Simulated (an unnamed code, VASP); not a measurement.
# AlN in two plane-wave programs, part 2 of 2

Wanted: the spread between two codes on one cell, functional and k mesh. The cell is taken from a series of runs on this material, whose earlier steps may have relaxed, scaled, displaced or heated it; both programs get it as it stands.

VASP 6.6.1 and the unnamed code.

So far: Set-up; VASP: relaxation of cell and atoms, LDA; the unnamed code: relaxation of cell and atoms, LDA; Differences.

### 5. The unnamed code: zone-centre phonons, LDA

Level of this step: the unnamed code beside VASP: Kohn-Sham DFT, plane waves, LDA (unnamed code).

Second derivatives magnify differences that forces hide, and they need a tight electronic threshold.

The cell is taken from a series of runs on this material, whose earlier steps may have relaxed, scaled, displaced or heated it; both programs get it as it stands.

Input file input.yaml:

```yaml
crystal:
  lattice:
    - [0.0, 2.0050964203, 2.0050964203]
    - [2.0050964203, 0.0, 2.0050964203]
    - [2.0050964203, 2.0050964203, 0.0]
  atoms:
    - { symbol: Al, position: [0.5, 0.5, 0.5] }
    - { symbol: "N", position: [0.0, 0.0, 0.0] }
kpoints:
  mp_grid: { grid: [12, 12, 12] }
hamiltonian:
  xc: lda
  pseudopotentials: { kind: paw, paw: { folder: soft_1 }, xc_functional: pbe }
scf:
  occupations: { method: fixed }
output:
  eigenvalues: true
phonons:
  method: dfpt
  qmesh: [4, 4, 4]
  temperatures: { t_max: 1000, t_step: 50 }
  qpath:
    path:
      - [[0.0, 0.0, 0.0], [0.5, 0.0, 0.5], [0.625, 0.25, 0.625]]
      - [[0.375, 0.375, 0.75], [0.0, 0.0, 0.0], [0.5, 0.5, 0.5], [0.5, 0.25, 0.75], [0.5, 0.0, 0.5]]
    npoints: 10
  non_analytic_term:
    high_frequency_dielectric_tensor: [[5.0367, 0.0, 0.0], [0.0, 5.0367, 0.0], [0.0, 0.0, 5.0367]]
    born_effective_charges:
      - { species: Al, tensor: [[2.9538, 0.0, 0.0], [0.0, 2.9538, 0.0], [0.0, 0.0, 2.9538]] }
      - { species: "N", tensor: [[-2.9538, 0.0, 0.0], [0.0, -2.9538, 0.0], [0.0, 0.0, -2.9538]] }
    source: "zone-centre run at this cell"
```

Command:

```console
$ dft run input.yaml --threads 4 --pin off --max-ram 10240MiB --backend cpu --events-out ev --progress --plain --runs-dir out
```

Numbers of over 12 decimals in the logs are rounded to 6 here.

The program printed:

```text
[...]
Crystal: 2 atoms, lattice volume = 16.123 Å³
Basis set: ecut = 420 eV, 331 PW (Γ), exchange–correlation on 40×40×40 points (8 copies of the dense FFT grid, shifted against one another)
Bands: 8, of which v1, the nominal top of the filled ones, is band 4 counted from 1 (3 counted from 0)
Symmetry: 48 space group operations
k-points: 72 of 1728
[...]
largest difference from the sums on the solved wave vectors: F 6.21e-3 eV, S 1.04e-5 and C_V 3.91e-6 eV/K
  zero-point energy: 0.185724 eV/cell   skipped modes (ω ≤ 0): 3   left out of the sums: 2.28e-5 of the cell's modes: C_V's classical limit lies that fraction below 3 k_B per atom; for a crystal, a wire or a layer, F and S can be off by more, and a phonons.interpolated_qmesh denser along its periods is the remedy for the sampling
[key lines of the parts left out:]
SCF converged after 7 iterations
Free energy (F): -889.663327 eV
Fermi energy:    11.282477 eV
```

Elapsed: 33 s, on 4 threads of Arm Neoverse V1, shared host; peak memory 0.78 GiB.

### 6. VASP: zone-centre phonons, LDA

The same cell, functional (in two slightly different forms) and mesh now go to VASP, with its own data sets.

Input file INCAR:

```
SYSTEM = AlN
PREC = Accurate
ENCUT = 600
EDIFF = 1E-08
NELM = 120
ISMEAR = 0
SIGMA = 0.01
LREAL = .FALSE.
ALGO = Normal
GGA = CA
NBANDS = 10
LORBIT = 11
LWAVE = .FALSE.
LCHARG = .FALSE.
ISIF = 2
IBRION = 8
LASPH = .TRUE.
GGA_COMPAT = .FALSE.
EFERMI = MIDGAP
KPAR = 2
```

Input file POSCAR:

```
AlN
1.0
    0.0000000000      2.0050964203      2.0050964203
    2.0050964203      0.0000000000      2.0050964203
    2.0050964203      2.0050964203      0.0000000000
Al N
1 1
Direct
    0.5000000000      0.5000000000      0.5000000000
    0.0000000000      0.0000000000      0.0000000000
```

Input file KPOINTS:

```
Automatic mesh
0
Gamma
12 12 12
0 0 0
```

Potentials, in the order of the species: Al and N (LDA family, release 64).

Command:

```console
$ mpirun -np 2 vasp_std
```

The program printed:

```text
[... set-up lines as in an earlier step ...]
 entering main loop
       N       E                     dE             d eps       ncg     rms          rms(c)
DAV:   1     0.753029146758E+01    0.75303E+01   -0.44099E+03  1456   0.821E+02
DAV:   2    -0.175257012492E+02   -0.25056E+02   -0.23989E+02  1844   0.124E+02
DAV:   3    -0.181313475821E+02   -0.60565E+00   -0.60430E+00  1724   0.172E+01
DAV:   4    -0.181329258555E+02   -0.15783E-02   -0.15782E-02  1622   0.106E+00
[...]
DAV:  10    -0.162313028858E+02   -0.11887E-05   -0.14860E-05  1562   0.324E-02    0.223E-02
DAV:  11    -0.162313026048E+02    0.28098E-06   -0.39630E-07  1718   0.543E-03    0.460E-03
DAV:  12    -0.162313025986E+02    0.62035E-08   -0.23911E-08  1516   0.112E-03
   1 F= -.16231303E+02 E0= -.16231303E+02  d E =0.000000E+00
 Linear response reoptimize wavefunctions to high precision
DAV:   1    -0.162313025987E+02   -0.49795E-10   -0.51323E-10  1062   0.164E-04
 Linear response DOF=           2
 Linear response progress:
  Degree of freedom:   1/  2
[...]
RMM:   7    -0.487646752822E-02    0.61583E-06   -0.87321E-10  5285   0.233E-04    0.146E-05
RMM:   8    -0.487650449614E-02   -0.36968E-07   -0.72784E-12  5522   0.220E-05    0.684E-06
RMM:   9    -0.487650687134E-02   -0.23752E-08    0.11718E-11  5439   0.642E-06    0.459E-07
 first order change of Fermi-energy   0.24018E-04
 force on displaced ion       1 direction 1 :  -7.986   0.000   0.000
 Linear response progress:
  Degree of freedom:   2/  2
       N       E                     dE             d eps       ncg     rms          rms(c)
RMM:   1    -0.229155143957E+00   -0.22916E+00    0.18695E-01  6292   0.321E+00
RMM:   2    -0.230487710290E+00   -0.13326E-02   -0.19862E-03  5035   0.382E-01    0.184E-01
RMM:   3    -0.231419530179E+00   -0.93182E-03   -0.56157E-04  4652   0.171E-01    0.929E-02
RMM:   4    -0.233361644060E+00   -0.19421E-02   -0.49363E-04  4671   0.157E-01    0.224E-02
[...]
RMM:   9    -0.233440618467E+00    0.14566E-06   -0.45457E-10  5715   0.187E-05    0.106E-06
RMM:  10    -0.233440640153E+00   -0.21686E-07   -0.18166E-09  4985   0.785E-06    0.460E-07
RMM:  11    -0.233440639644E+00    0.50922E-09   -0.47872E-10  3886   0.709E-06    0.141E-07
 first order change of Fermi-energy   0.12201E-02
 force on displaced ion       2 direction 1 :  -7.988   0.000   0.000
 Linear response finished
```

OUTCAR, selected parts (step 6):

```text
  Total        0.0696630      0.0696630      0.0696630     -0.0000000     -0.0000000     -0.0000000
  in kB        6.9227262      6.9227262      6.9227262     -0.0000000     -0.0000000     -0.0000000
  external PRESSURE =       6.9227262 kB  Pullay stress =       0.0000000 kB

 POSITION                                       TOTAL-FORCE (eV/Angst)
 -----------------------------------------------------------------------------------
      2.00510      2.00510      2.00510         0.000000      0.000000      0.000000
      0.00000      0.00000      0.00000        -0.000000     -0.000000     -0.000000
 -----------------------------------------------------------------------------------
    total drift:                                0.000000     -0.000000     -0.000000

[... 2 further parts left out ...]
```

### 7. Differences

What differs besides the data sets and the points named for the pairs above, as far as they apply: fixed occupations in the unnamed code, narrow Gaussian smearing in VASP; VASP's run holds the zone centre alone. Total energies have different zeros and are not compared.

Both answers:

```
                  quantity  unnamed  VASP  difference
optical mode 1 to 3 (cm⁻¹)   478.1  485.4     -1.51 %
```

Modes are paired by rising frequency, not by their patterns, so a pair may set unlike modes beside each other; they are those without the splitting of longitudinal modes.

### 8. Summary of results

```json
{
 "difference in volume (relaxation of cell and atoms, LDA)": "-0.25 %",
 "r.m.s. difference of the optical zone-centre modes, each program's sorted by frequency (zone-centre phonons, LDA)": "7.3 cm⁻¹",
 "difference in optical mode 1 to 3 (zone-centre phonons, LDA)": "-1.5 %"
}
```

In words: The difference in volume is -0.25 % (relaxation of cell and atoms, LDA), within the 1.2 % picked in this series as the mark of a large difference, as far as the stopping tolerances let one tell. Among the rows given in per cent, the largest difference of the zone-centre phonons, LDA pair is in optical mode 1 to 3, -1.5 %. 1 further pair of this series is not shown here. How closely two codes agree says nothing of how well the functional describes the real material.

[Lines on the potential files, build, host, timing and source positions are cut from VASP's logs without a mark.]

[Logs are printed without paths, hosts, clocks, repeated set-up lines and the standing remarks that a program may print on its own settings, such as how far it seeks lower states.]

[Hosts, paths, dates, database ids (printed as entryN), source tags and the programs' standing remarks are cut or masked in the printed files.]

[VASP runs that did not converge can be left out without a line of their own.]
